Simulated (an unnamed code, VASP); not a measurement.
**Cross-check of Bi2Se3 between VASP and the unnamed code**

One calculation is typed for both programs; each brings its own data sets and cutoff. How far apart do they land? The cell comes out of the VASP series on this material, whose earlier steps may have relaxed, scaled or displaced it; both programs get it as it stands.

Method: plane waves, with VASP 6.6.1 beside it; band structure at LDA, spin-orbit coupling, single point at LDA, spin-orbit coupling and band structure at LDA, in the unnamed code.

### Step 1. The starting structure

Symmetry: R-3m, No. 166, trigonal system. Conventional cell: a = 4.143 Å, b = 4.143 Å, c = 28.636 Å, α = 90.00°, β = 90.00°, γ = 120.00°. Nearest to Bi lie 6 Se at 2.86 to 3.06 Å. Nearest to Se lie 6 Bi at 3.06 Å. Nearest to Se lie 3 Bi at 2.86 Å. Farther neighbours and most contacts between anions are not listed.

Structure file:

```xyz
5
Lattice="2.0715 1.1960 9.5453 -2.0715 1.1960 9.5453 0.0000 -2.3920 9.5453" Properties=species:S:1:pos:R:3 pbc="T T T"
Bi    0.0000    0.0000   11.4521
Bi    0.0000    0.0000   17.1839
Se    0.0000    0.0000    0.0000
Se    0.0000    0.0000    6.0798
Se    0.0000    0.0000   22.5562
```

### Step 2. VASP: band structure, LDA, spin-orbit coupling

The same path points are solved in both programs, so levels can be compared one by one.

Lines of VASP's logs that name or quote its potential files are left out.

The input, INCAR:

```
SYSTEM = Bi2Se3
PREC = Accurate
ENCUT = 400
EDIFF = 1E-06
NELM = 100
ISMEAR = 0
SIGMA = 0.02
LREAL = .FALSE.
ALGO = Normal
GGA = CA
LNONCOLLINEAR = .TRUE.
MAGMOM = 0 0 0 0 0 0 0 0 0 0 0 0 0 0 0
NBANDS = 60
GGA_COMPAT = .FALSE.
LASPH = .TRUE.
LSORBIT = .TRUE.
LORBIT = 11
LWAVE = .FALSE.
LCHARG = .FALSE.
KPAR = 4
ISIF = 2
```

The input, POSCAR:

```
Bi2Se3
1.0
    2.0715000000      1.1959810000      9.5453330000
   -2.0715000000      1.1959810000      9.5453330000
    0.0000000000     -2.3919620000      9.5453330000
Bi Se
2 3
Direct
    0.3999205240      0.3999205240      0.3999205240
    0.6000794760      0.6000794760      0.6000794760
    0.0000000000      0.0000000000      0.0000000000
    0.2123132448      0.2123132448      0.2123132448
    0.7876867552      0.7876867552      0.7876867552
```

The input, KPOINTS:

```
Automatic mesh
0
Gamma
6 6 6
0 0 0
```

The input, KPOINTS_OPT:

```
Line mode
16
Line-mode
Reciprocal
  0.00000000   0.00000000   0.00000000 GAMMA
  0.50000000   0.00000000   0.00000000 L

  0.50000000   0.00000000   0.00000000 L
  0.50000000   0.17713253  -0.17713253 B1

  0.82286747   0.50000000   0.17713253 B
  0.50000000   0.50000000   0.50000000 Z

  0.50000000   0.50000000   0.50000000 Z
  0.00000000   0.00000000   0.00000000 GAMMA

  0.00000000   0.00000000   0.00000000 GAMMA
  0.33856627   0.00000000  -0.33856627 X

  0.66143373   0.33856627   0.00000000 Q
  0.50000000   0.50000000   0.00000000 F

  0.50000000   0.50000000   0.00000000 F
  0.66143373   0.66143373   0.17713253 P1

  0.66143373   0.66143373   0.17713253 P1
  0.50000000   0.50000000   0.50000000 Z

  0.50000000   0.00000000   0.00000000 L
  0.82286747   0.33856627   0.33856627 P
```

The projector-augmented-wave data sets are Bi_d and Se (LDA family, release 64).

Started as:

```bash
> mpirun -np 4 vasp_ncl
```

Numbers of over 12 decimals in the logs are rounded to 6 here.

What it wrote:

```text
[banner, memory and clock lines left out]
running    4 mpi-ranks, on    1 nodes
 distrk:  each k-point on    1 cores,    4 groups
 distr:  one band on    1 cores,    1 groups

 POSCAR found type information on POSCAR BiSe
 POSCAR found :  2 types and       5 ions
 LDA part: xc-table for (Slater(with rela. corr.)+CA(PZ))
 , standard interpolation
 POSCAR, INCAR and KPOINTS ok, starting setup
 FFT: planning ... GRIDC
 FFT: planning ... GRID_SOFT
 FFT: planning ... GRID
 WAVECAR not read
 entering main loop
       N       E                     dE             d eps       ncg     rms          rms(c)
DAV:   1     0.463457350973E+03    0.46346E+03   -0.19456E+04  3840   0.139E+03
DAV:   2     0.422263213143E+02   -0.42123E+03   -0.40435E+03  4000   0.390E+02
DAV:   3    -0.214662498850E+02   -0.63693E+02   -0.60884E+02  4720   0.172E+02
DAV:   4    -0.252216884084E+02   -0.37554E+01   -0.36686E+01  4560   0.432E+01
DAV:   5    -0.253907714669E+02   -0.16908E+00   -0.16845E+00  5152   0.881E+00    0.503E+00
DAV:   6    -0.247901064674E+02    0.60066E+00   -0.93088E-01  4788   0.656E+00    0.314E+00
DAV:   7    -0.247856517989E+02    0.44547E-02   -0.30822E-01  4340   0.249E+00    0.166E+00
DAV:   8    -0.247830805161E+02    0.25713E-02   -0.43254E-02  4524   0.128E+00    0.628E-01
DAV:   9    -0.247820436012E+02    0.10369E-02   -0.23994E-03  5048   0.426E-01    0.241E-01
DAV:  10    -0.247821191258E+02   -0.75525E-04   -0.14919E-03  4224   0.170E-01    0.631E-02
DAV:  11    -0.247821106798E+02    0.84460E-05   -0.75373E-05  5812   0.696E-02    0.293E-02
DAV:  12    -0.247821174863E+02   -0.68065E-05   -0.54216E-05  4196   0.401E-02    0.137E-02
DAV:  13    -0.247821182966E+02   -0.81036E-06   -0.10903E-05  4012   0.191E-02    0.330E-03
DAV:  14    -0.247821181522E+02    0.14445E-06   -0.11926E-06  2912   0.795E-03
   1 F= -.24782118E+02 E0= -.24782118E+02  d E =-.725588E-16  mag=    -0.0000    -0.0000     0.0000
 Start KPOINTS_OPT (optional k-point list driver)
k-point batch [1-32\144]
       N       E                     dE             ncg
DAV:   1     0.305479814868E+04   -0.26092E+05     3848
DAV:   2    -0.104296831437E+05   -0.13484E+05     4068
DAV:   3    -0.123957923542E+05   -0.19661E+04     4648
DAV:   4    -0.125103611333E+05   -0.11457E+03     4536
DAV:   5    -0.125155225821E+05   -0.51614E+01     5256
DAV:   6    -0.125156498565E+05   -0.12727E+00     5252
DAV:   7    -0.125156538816E+05   -0.40252E-02     5800
DAV:   8    -0.125156539473E+05   -0.65721E-04     5452
DAV:   9    -0.125156539491E+05   -0.18013E-05     3124
DAV:  10    -0.125156539495E+05   -0.36654E-06     2804
[...]
k-point batch [129-144\144]
       N       E                     dE             ncg
DAV:   1     0.109921624077E+05   -0.18120E+05     1920
DAV:   2     0.424880357370E+04   -0.67434E+04     2064
DAV:   3     0.330301543249E+04   -0.94579E+03     2264
DAV:   4     0.324919985482E+04   -0.53816E+02     2288
DAV:   5     0.324679799694E+04   -0.24019E+01     2600
DAV:   6     0.324672977073E+04   -0.68226E-01     2752
DAV:   7     0.324672782448E+04   -0.19462E-02     2824
DAV:   8     0.324672778261E+04   -0.41877E-04     2864
DAV:   9     0.324672778165E+04   -0.95965E-06     1596
```

From OUTCAR (step 2):

```text
ion  position               nearest neighbor table
   1  0.400  0.400  0.400-   5 2.86   5 2.86   5 2.86   3 3.06   3 3.06   3 3.06
   2  0.600  0.600  0.600-   4 2.86   4 2.86   4 2.86   3 3.06   3 3.06   3 3.06
   3  0.000  0.000  0.000-   2 3.06   1 3.06   2 3.06   2 3.06   1 3.06   1 3.06
   4  0.212  0.212  0.212-   2 2.86   2 2.86   2 2.86
   5  0.788  0.788  0.788-   1 2.86   1 2.86   1 2.86

  LATTYP: Found a trigonal (rhomboedric) cell.
 ALAT       =     9.8404707653
 COS(alpha) =     0.9113725773

 Subroutine GETGRP returns: Found 12 space group operations
 (whereof 12 operations were pure point group operations)

The static configuration has the point symmetry D_3d.

 Found     32 irreducible k-points:

   k-points           NKPTS =     32   k-points in BZ     NKDIM =     32   number of bands    NBANDS=     60

   dimension x,y,z NGX =    64 NGY =   64 NGZ =   64
   dimension x,y,z NGXF=   128 NGYF=  128 NGZF=  128

   ENCUT  =  400.0 eV  29.40 Ry    5.42 a.u.  16.05 16.05 16.05*2*pi/ulx,y,z

   NELECT =      48.0000    total number of electrons

 k-points in reciprocal lattice and weights: Automatic mesh
   0.00000000  0.00000000  0.00000000       0.005
   0.16666667  0.00000000  0.00000000       0.028
   0.33333333  0.00000000  0.00000000       0.028
   0.50000000  0.00000000  0.00000000       0.014
   0.16666667  0.16666667  0.00000000       0.028
   0.33333333  0.16666667  0.00000000       0.056
   0.50000000  0.16666667  0.00000000       0.056
  -0.33333333  0.16666667  0.00000000       0.056
  -0.16666667  0.16666667  0.00000000       0.028
[...]
-0.33333333  0.50000000  0.33333333       0.028
   0.50000000  0.50000000  0.50000000       0.005

 average (electrostatic) potential at core
       1-106.1348       2-106.1348       3 -59.2690       4 -59.4659       5 -59.4659

 E-fermi :   4.6197

 k-point     1 :       0.0000    0.0000    0.0000
  band No.  band energies     occupation
    ...
     44       3.4574      1.00000
     45       3.7287      1.00000
     46       3.7287      1.00000
     47       4.4552      1.00000
     48       4.4552      1.00000
     49       4.8085      0.00000
     50       4.8085      0.00000
     51       5.9985      0.00000
     52       5.9985      0.00000
     53       6.0842      0.00000
    ...

 k-point     2 :       0.1667    0.0000    0.0000
  band No.  band energies     occupation
    ...
     44       3.5891      1.00000
     45       3.7618      1.00000
     46       3.7618      1.00000
     47       4.1526      1.00000
     48       4.1526      1.00000
     49       5.6733      0.00000
     50       5.6733      0.00000
     51       5.9908      0.00000
     52       5.9908      0.00000
     53       7.0044      0.00000
    ...

 k-point     3 :       0.3333    0.0000    0.0000
  band No.  band energies     occupation
    ...
     44       3.3049      1.00000
     45       3.5962      1.00000
     46       3.5962      1.00000
     47       4.2605      1.00000
     48       4.2605      1.00000
     49       5.5067      0.00000
     50       5.5067      0.00000
     51       6.7796      0.00000
     52       6.7796      0.00000
     53       7.1367      0.00000
    ...

  Total       -1.1088149     -1.1088147     -1.1148709      0.0000000      0.0000000      0.0000000
  in kB      -12.5203964    -12.5203947    -12.5887790      0.0000000      0.0000000      0.0000000
  external PRESSURE =     -12.5431900 kB  Pullay stress =       0.0000000 kB

  energy-cutoff  :      400.00
  volume of cell :      141.89
      direct lattice vectors                 reciprocal lattice vectors
     2.071500000  1.195981000  9.545333000     0.241370987  0.139355614  0.034921080
    -2.071500000  1.195981000  9.545333000    -0.241370987  0.139355614  0.034921080
     0.000000000 -2.391962000  9.545333000     0.000000000 -0.278711228  0.034921080

 POSITION                                       TOTAL-FORCE (eV/Angst)
 -----------------------------------------------------------------------------------
      0.00000      0.00000     11.45212         0.000000      0.000000     -0.063080
      0.00000      0.00000     17.18388         0.000000     -0.000000      0.063080
      0.00000      0.00000      0.00000        -0.000000      0.000000     -0.000000
      0.00000      0.00000      6.07980         0.000000     -0.000000     -0.125428
      0.00000      0.00000     22.55620         0.000000      0.000000      0.125428
 -----------------------------------------------------------------------------------
    total drift:                               -0.000000     -0.000000      0.000000

  FREE ENERGIE OF THE ION-ELECTRON SYSTEM (eV)
  ---------------------------------------------------
  free  energy   TOTEN  =       -24.7821181522 eV

  energy  without entropy=      -24.7821181522  energy(sigma->0) =      -24.78211815

 Spin-Orbit-Coupling matrix elements
 Ion:    1  E_soc:     -1.3787969
 Ion:    2  E_soc:     -1.3787969
 Ion:    3  E_soc:     -0.0429981
 Ion:    4  E_soc:     -0.0553181
 Ion:    5  E_soc:     -0.0553181

 total charge
# of ion       s       p       d       tot
------------------------------------------
    1        1.608   1.111   9.961  12.680
    2        1.608   1.111   9.961  12.680
    3        1.481   2.309   0.022   3.812
    4        1.498   2.244   0.022   3.765
    5        1.498   2.244   0.022   3.765
--------------------------------------------------
tot          7.694   9.019  19.989  36.701

 magnetization (x)
# of ion       s       p       d       tot
------------------------------------------
    1        0.000  -0.000  -0.000  -0.000
    2        0.000  -0.000  -0.000  -0.000
    3       -0.000  -0.000  -0.000  -0.000
    4        0.000   0.000   0.000   0.000
    5        0.000   0.000   0.000   0.000
--------------------------------------------------
tot         -0.000  -0.000  -0.000  -0.000

 magnetization (y)
# of ion       s       p       d       tot
------------------------------------------
    1        0.000   0.000   0.000   0.000
    2        0.000   0.000   0.000   0.000
    3        0.000   0.000  -0.000   0.000
    4        0.000   0.000   0.000   0.000
    5        0.000  -0.000  -0.000  -0.000
--------------------------------------------------
tot          0.000  -0.000   0.000  -0.000

 magnetization (z)
# of ion       s       p       d       tot
------------------------------------------
    1        0.000   0.000   0.000   0.000
    2        0.000   0.000   0.000   0.000
    3        0.000   0.000   0.000   0.000
    4        0.000   0.000   0.000   0.000
    5        0.000   0.000   0.000   0.000
--------------------------------------------------
tot          0.000   0.000   0.000   0.000

[... 3 further parts left out ...]
```

The run ends at a pressure of -1.25 GPa, with forces up to 0.13 eV/Å.

(Part 1 of 3 ends here.)

[Lines on the potential files, build, host, timing and source positions are cut from VASP's logs without a mark.]

[Logs are printed without paths, hosts, clocks, repeated set-up lines and the standing remarks that a program may print on its own settings, such as how far it seeks lower states.]

[Hosts, paths, dates, database ids (printed as entryN), source tags and the programs' standing remarks are cut or masked in the printed files.]
